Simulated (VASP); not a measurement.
# CdHg5 (Cmmm) in VASP: single point with PBE

Aim: the single point of CdHg5 with PBE.

Program: VASP 6.6.1. These are calculated values, not measurements. Logs are shortened: lines on timing, memory, paths and dates and some standing lists are left out, and cuts for length are marked.

### Step 1. The cell of the first run

Symmetry: Cmmm, No. 65, orthorhombic system. The conventional cell has a = 5.498 Å, b = 10.663 Å, c = 5.538 Å, α = 90.00°, β = 90.00°, γ = 90.00°. Within 4.3 Å of Hg (site symmetry m2m) lie 3 Cd at 3.27 to 3.56 Å and 11 Hg at 3.28 to 3.90 Å. Within 4.3 Å of Hg (site symmetry m2m) lie 12 Hg at 3.25 to 3.90 Å and 2 Cd at 3.27 Å. Hg (site symmetry mmm) has 10 Hg at 3.25 to 3.60 Å and 4 Cd at 3.90 Å within 4.3 Å. Cd (site symmetry mmm) has 14 Hg at 3.27 to 3.90 Å within 4.3 Å.

### Step 2. Single point, PBE

The input, INCAR:

```
SYSTEM = CdHg5
PREC = Accurate ; ENCUT = 520
EDIFF = 1E-6 ; ISMEAR = 0
SIGMA = 0.1 ; LREAL = .False.
LASPH = .True. ; NELM = 100
ALGO = Normal ; ISIF = 2
LWAVE = .False. ; LCHARG = .True.
GGA = PE ; LELF = .True.
LVHAR = .True. ; NBANDS = 45
```

The input, KPOINTS:

```
Automatic mesh
0
Gamma
  8 6 8
  0 0 0
```

The input, POSCAR:

```
CdHg5
1.0
    3.8873501769      3.8873501769      0.0000000000
   -3.9160879413      3.9160879413      0.0000000000
   -1.9436750885     -1.9436750885      5.3315300710
Hg Cd
5 1
Direct
   -0.0007875701      0.0000000000     -0.0015751403
    0.1705493921      0.5000000000      0.3410987841
    0.4961172746      0.5000000000     -0.0077654508
    0.6674542368      0.0000000000      0.3349084736
    0.8333333333      0.5000000000      0.6666666667
    0.3333333333      0.0000000000      0.6666666667
```

Potentials or basis: VASP PAW PBE potentials, release 64 (Hg, Cd).

Started as:

```bash
cat potpaw_PBE.64/Hg/POTCAR potpaw_PBE.64/Cd/POTCAR > POTCAR
mpirun -np 1 vasp_std > vasp.out
```

OUTCAR:

```text
SYSTEM = CdHg5
   PREC = Accurate
   ENCUT = 520
   EDIFF = 1E-6
   ISMEAR = 0
   LREAL = .False.
   LASPH = .True.
   NELM = 100
   ISIF = 2
   GGA = PE

 ion  position               nearest neighbor table
   1  0.999  0.000  0.998-   6 3.27   6 3.27   4 3.28   4 3.28   5 3.29   5 3.29   2 3.32   2 3.32
                             4 3.54   6 3.56
   2  0.171  0.500  0.341-   5 3.25   5 3.25   6 3.27   6 3.27   1 3.32   1 3.32   3 3.32   3 3.32
                             3 3.47   5 3.60
   3  0.496  0.500  0.992-   5 3.25   5 3.25   6 3.27   6 3.27   4 3.32   4 3.32   2 3.32   2 3.32
                             2 3.47   5 3.60
   4  0.667  0.000  0.335-   6 3.27   6 3.27   1 3.28   1 3.28   5 3.29   5 3.29   3 3.32   3 3.32
                             1 3.54   6 3.56
   5  0.833  0.500  0.667-   3 3.25   2 3.25   3 3.25   2 3.25   1 3.29   1 3.29   4 3.29   4 3.29
                             2 3.60   3 3.60
   6  0.333  0.000  0.667-   3 3.27   3 3.27   2 3.27   2 3.27   1 3.27   4 3.27   1 3.27   4 3.27
                             4 3.56   1 3.56

  LATTYP: Found a base centered orthorhombic cell.
 ALAT       =     5.4975433419
 B/A-ratio  =     1.9396045613
 C/A-ratio  =     1.0073926359

  Lattice vectors:

 A1 = (  -1.9436750884,  -1.9436750884,  -5.3315300710)
 A2 = (  -1.9436750885,  -1.9436750885,   5.3315300710)
 A3 = (  -3.9160879413,   3.9160879413,   0.0000000000)

Analysis of symmetry for initial positions (statically):
=====================================================================
 Subroutine PRICEL returns:
 Original cell was already a primitive cell.

 Routine SETGRP: Setting up the symmetry group for a
 base centered orthorhombic supercell.

 Subroutine GETGRP returns: Found  8 space group operations
 (whereof  4 operations were pure point group operations)
 out of a pool of  8 trial point group operations.

The static configuration has the point symmetry C_2v.
 The point group associated with its full space group is D_2h.

Analysis of symmetry for dynamics (positions and initial velocities):
=====================================================================
 Subroutine PRICEL returns:
 Original cell was already a primitive cell.

 Routine SETGRP: Setting up the symmetry group for a
 base centered orthorhombic supercell.

 Subroutine GETGRP returns: Found  8 space group operations
 (whereof  4 operations were pure point group operations)
 out of a pool of  8 trial point group operations.

The dynamic configuration has the point symmetry C_2v.
 The point group associated with its full space group is D_2h.

 Subroutine INISYM returns: Found  8 space group operations
 (whereof  4 operations are pure point group operations),
 and found     1 'primitive' translations

----------------------------------------------------------------------------------------

                                     Primitive cell

  volume of cell :     162.3260

  direct lattice vectors                    reciprocal lattice vectors
     3.887350177  3.887350177  0.000000000     0.128622320  0.128622320  0.093781709
    -3.916087941  3.916087941  0.000000000    -0.127678440  0.127678440  0.000000000
    -1.943675089 -1.943675089  5.331530071     0.000000000  0.000000000  0.187563417

  length of vectors
     5.497543342  5.538184678  5.998413007     0.204651928  0.180564582  0.187563417

  position of ions in fractional coordinates (direct lattice)
     0.999212430  0.000000000  0.998424860
     0.170549392  0.500000000  0.341098784
     0.496117275  0.500000000  0.992234549
     0.667454237  0.000000000  0.334908474
     0.833333333  0.500000000  0.666666667
     0.333333333  0.000000000  0.666666667

  ion indices of the primitive-cell ions
   primitive index   ion index
                 1           1
                 2           2
                 3           3
                 4           4
                 5           5
                 6           6

----------------------------------------------------------------------------------------

 KPOINTS: Automatic mesh

Automatic generation of k-mesh.
 Grid dimensions read from file:
 generate k-points for:    8    6    8

 Generating k-lattice:

  Cartesian coordinates                     Fractional coordinates (reciprocal lattice)
     0.016077790  0.016077790  0.011722714     0.125000000  0.000000000  0.000000000
    -0.021279740  0.021279740  0.000000000     0.000000000  0.166666667  0.000000000
     0.000000000  0.000000000  0.023445427     0.000000000  0.000000000  0.125000000

  Length of vectors
     0.025581491  0.030094097  0.023445427

  Shift w.r.t. Gamma in fractional coordinates (k-lattice)
     0.000000000  0.000000000  0.000000000

 Subroutine IBZKPT returns following result:
 ===========================================

 Found     84 irreducible k-points:

 Following reciprocal coordinates:
            Coordinates               Weight
  0.000000  0.000000  0.000000      1.000000
  0.125000  0.000000  0.000000      4.000000
  0.250000  0.000000  0.000000      4.000000
  0.375000  0.000000  0.000000      4.000000
  0.500000  0.000000  0.000000      2.000000
  0.000000  0.166667  0.000000      2.000000
[... 16 lines left out ...]
  0.250000  0.000000  0.125000      4.000000
  0.375000  0.000000  0.125000      4.000000
 [... further k-points ...]
   k-points           NKPTS =     84   k-points in BZ     NKDIM =     84   number of bands    NBANDS=     45
   number of dos      NEDOS =    301   number of ions     NIONS =      6
   total plane-waves  NPLWV =  84672
   dimension x,y,z NGX =    42 NGY =   42 NGZ =   48
   dimension x,y,z NGXF=    84 NGYF=   84 NGZF=   96
   ions per type =               5   1
   NGX,Y,Z   is equivalent  to a cutoff of  12.70, 12.61, 13.30 a.u.
   NGXF,Y,Z  is equivalent  to a cutoff of  25.40, 25.22, 26.61 a.u.
 SYSTEM =  CdHg5
   PREC   = accura    normal or accurate (medium, high low for compatibility)
   ISTART =      0    job   : 0-new  1-cont  2-samecut
   ICHARG =      2    charge: 1-file 2-atom 10-const
   ISPIN  =      1    spin polarized calculation?
   LNONCOLLINEAR =      F non collinear calculations
   LSORBIT =      F    spin-orbit coupling
   LASPH  =      T    aspherical Exc in radial PAW
   ENCUT  =  520.0 eV  38.22 Ry    6.18 a.u.  10.22 10.30 11.15*2*pi/ulx,y,z
   NELM   =    100;   NELMIN=  2; NELMDL= -5     # of ELM steps
   EDIFF  = 0.1E-05   stopping-criterion for ELM
   LREAL  =      F    real-space projection
   EDIFFG = 0.1E-04   stopping-criterion for IOM
   NSW    =      0    number of steps for IOM
   IBRION =     -1    ionic relax: 0-MD 1-quasi-New 2-CG
   NFREE  =      0    steps in history (QN), initial steepest desc. (CG)
   ISIF   =      2    stress and relaxation
   ISYM   =      2    0-nonsym 1-usesym 2-fastsym
   POTIM  = 0.5000    time-step for ionic-motion
   TEBEG  =    0.0;   TEEND  =   0.0 temperature during run
   PSTRESS=    0.0 pullay stress
   NELECT =      72.0000    total number of electrons
   NUPDOWN=      -1.0000    fix difference up-down
   EMIN   =  10.00;   EMAX   =-10.00  energy-range for DOS
   EFERMI =   0.00;   METHOD = LEGACY
   ISMEAR =     0;   SIGMA  =   0.10  broadening in eV -4-tet -1-fermi 0-gaus
   EFERMI_NEDOS =   21; number of points for ismear=-14 and -15
   IALGO  =     38    algorithm
   IMIX   =      4    mixing-type and parameters
     AMIX     =   0.40;   BMIX     =  1.00
     AMIX_MAG =   1.60;   BMIX_MAG =  1.00
  volume/ion in A,a.u.               =      27.05       182.57
  Fermi-wavevector in a.u.,A,eV,Ry     =   1.248503  2.359329 21.208222  1.558760
  Thomas-Fermi vector in A             =   2.382587
   LORBIT       =      0    0 simple, 1 ext, 2 COOP (PROOUT), +10 PAW based schemes
   GGA     = PE    functional components
   LHFCALC =     F    Hartree Fock is set to
   AEXX    =    0.0000 exact exchange contribution
   IVDW    =     0    specifies the selected vdW correction
   LEPSILON=     F    determine dielectric tensor
   LRPA    =     F    only Hartree local field effects (RPA)
 non-spin polarized calculation
 Gauss-broadening in eV      SIGMA  =   0.10
  energy-cutoff  :      520.00
  volume of cell :      162.33
 maximum number of plane-waves:      4408
 NGX is ok and might be reduce to    42
   NGX = 21   NGY = 21   NGZ = 23

 number of electron      72.0000008 magnetization

 Free energy of the ion-electron system (eV)
  ---------------------------------------------------
  ext. energy  EPLUGINS =         0.00000000
  ---------------------------------------------------
  free energy    TOTEN  =        -1.53091578 eV

  energy without entropy =       -1.52342898  energy(sigma->0) =       -1.52717238

 E-fermi :   1.6543     XC(G=0): -10.0786

 val. band max:        1.6517645119   @ k =   0.2500   0.5000  -0.0000
 cond. band min:       1.6604855331   @ k =   0.2500   0.0000   0.1250
 fundamental gap:      0.0087210212
 Fermi energy:         1.6542953557

 k-point     1 :       0.0000    0.0000    0.0000
  band No.  band energies     occupation
      1      -6.7705      2.00000
      2      -6.6913      2.00000
      3      -6.6775      2.00000
      4      -6.6662      2.00000
      5      -6.6547      2.00000
      6      -6.2143      2.00000
[... 37 lines left out ...]
     44       6.8668      0.00000
     45       6.8894      0.00000

 k-point     2 :       0.1250    0.0000    0.0000
  band No.  band energies     occupation
      1      -6.7628      2.00000
      2      -6.6915      2.00000
      3      -6.6831      2.00000
      4      -6.6674      2.00000
      5      -6.6535      2.00000
      6      -6.1018      2.00000
[... 37 lines left out ...]
     44       6.7853      0.00000
     45       6.9583      0.00000

 k-point     3 :       0.2500    0.0000    0.0000
  band No.  band energies     occupation
      1      -6.7492      2.00000
      2      -6.7032      2.00000
      3      -6.6921      2.00000
      4      -6.6676      2.00000
      5      -6.6502      2.00000
      6      -5.7873      2.00000
[... 997 lines left out ...]
     44       7.4314      0.00000
     45       7.5961      0.00000

 k-point    24 :       0.3750    0.0000    0.1250
  band No.  band energies     occupation
      1      -6.7587      2.00000
      2      -6.7274      2.00000
      3      -6.6914      2.00000
      4      -6.6725      2.00000
      5      -6.6476      2.00000
      6      -5.4357      2.00000
[... 37 lines left out ...]
     44       5.9572      0.00000
     45       7.6855      0.00000

 [... further k-points ...]

------------------------ aborting loop because EDIFF is reached ----------------------------------------

  FORCE on cell =-STRESS in cart. coord.  units (eV):
  Direction    XX          YY          ZZ          XY          YZ          ZX
  --------------------------------------------------------------------------------------
  -------------------------------------------------------------------------------------
  Total        0.1761123      0.1761123      0.2021754     -0.0603134     -0.0000000     -0.0000000
  in kB        1.7382507      1.7382507      1.9954963     -0.5953008     -0.0000000     -0.0000000
  external PRESSURE =       1.8239992 kB  Pullay stress =       0.0000000 kB

 VOLUME and BASIS-vectors are now :
 -----------------------------------------------------------------------------
  energy-cutoff  :      520.00
  volume of cell :      162.33
      direct lattice vectors                 reciprocal lattice vectors
     3.887350177  3.887350177  0.000000000     0.128622320  0.128622320  0.093781709
    -3.916087941  3.916087941  0.000000000    -0.127678440  0.127678440  0.000000000
    -1.943675089 -1.943675089  5.331530071     0.000000000  0.000000000  0.187563417

 POSITION                                       TOTAL-FORCE (eV/Angst)
 -----------------------------------------------------------------------------------
      1.94368      1.94368      5.32313        -0.000000     -0.000000      0.001834
     -1.95804      1.95804      1.81858         0.000000      0.000000     -0.013006
     -1.95804      1.95804      5.29013        -0.000000     -0.000000      0.013006
      1.94368      1.94368      1.78557         0.000000      0.000000     -0.001834
     -0.01437      3.90172      3.55435        -0.000000     -0.000000     -0.000000
     -0.00000     -0.00000      3.55435         0.000000      0.000000     -0.000000
 -----------------------------------------------------------------------------------
    total drift:                               -0.000000     -0.000000      0.000000

  FREE ENERGIE OF THE ION-ELECTRON SYSTEM (eV)
  ---------------------------------------------------
  free  energy   TOTEN  =        -1.5309157785 eV

  energy  without entropy=       -1.5234289829  energy(sigma->0) =       -1.52717238
```

Run time: 7.5 min. Hardware: 1 thread of Intel Xeon 6975P-C (Granite Rapids), shared host; peak memory 0.61 GiB.

What came out:

```yaml
Free_energy: -1.5309 eV
Pressure: 0.2 GPa
Largest_force: 0.013 eV/Å
Band_gap_on_the_k_mesh: zero (bands 36 and 37 overlap by 1.26 eV)
```

Forces on the atoms (eV/Å):
```
Hg   0.000  0.000  0.002
Hg   0.000  0.000 -0.013
Hg   0.000  0.000  0.013
Hg   0.000  0.000 -0.002
Hg   0.000  0.000  0.000
Cd   0.000  0.000  0.000
```

Caveat: spin-orbit coupling is left out, which moves the levels of the heavy elements.
